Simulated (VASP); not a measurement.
## Cu (Copper): pressure against volume scale, fitted and tested on a withheld row

System: Cu (Copper), 1 Cu in the cell, space group Fm-3m. From the study “Cu (Copper): heat capacity and expansion from phonons”.

Method: PBEsol; plane waves and PAW (Cu) (VASP 6.6.1). Settings shared by all rows: PAW datasets (Cu), PAW release PBE 64, 16×16×16 k-mesh, ENCUT 400 eV, ISMEAR 1, SIGMA 0.15 eV. Phonon-phonon terms beyond the change with volume and the electrons' free energy are left out, and the supercell is small, so the curves are least sure at high temperature.

Results; the value marked ? is withheld:

| volume scale | pressure (GPa) |
| --- | --- |
| 0.98 | ? |
| 1 | -0.05 |
| 1.02 | -3.22 |
| 1.04 | -6.03 |
| 1.06 | -8.53 |
| 1.08 | -10.74 |

Q: Fit the rows given and predict the pressure at volume scale = 0.98.

**Law.** The bulk modulus is B = −dP/d ln V, and it changes with volume, so the pressure is fitted as a parabola in u = ln(V/1.04). In symbols, P = c0 + c1 u + c2 u², with pressure in GPa.

**Fit.** Least squares on 5 rows gives c0 = -6.0326, c1 = -138.275 and c2 = 361.129.

| volume scale | u | computed | fit | computed − fit |
| --- | --- | --- | --- | --- |
| 1 | -0.039221 | -0.05 | -0.054 | 0.004 |
| 1.02 | -0.019418 | -3.22 | -3.211 | -0.009 |
| 1.04 | 0 | -6.03 | -6.033 | 0.003 |
| 1.06 | 0.019048 | -8.53 | -8.535 | 0.005 |
| 1.08 | 0.03774 | -10.74 | -10.737 | -0.003 |

At V = 1.04, where u = 0, the slope gives B = −dP/d ln V = 138 GPa. The fit crosses zero pressure at u = -0.0395, V = 0.9997.

**Prediction.** At volume scale = 0.98, u = -0.059423, so the law predicts 3.459 GPa. The computed value is 3.52 GPa, 0.061 above the prediction (1.8 % of it). The row lies beyond the fitted rows, so this is an extrapolation. The miss is 12 times the rms residual of the fit, 0.005.

Wall times in the study that this comes from, which may hold more runs than are used here (VASP, cell relaxation, PBEsol, Cu, 1 atom, k-mesh 16×16×16, cutoff 400 eV): 6 runs, 1.6 to 4 s each, on 12 MPI ranks of Intel Xeon 6975P-C (Granite Rapids), shared host.

[Hosts, paths, dates, database ids (printed as entryN), source tags and the programs' standing remarks are cut or masked in the printed files.]

[In band tables of VASP the shares of atoms and orbitals are scaled to a sum of 1 inside the atoms' spheres.]
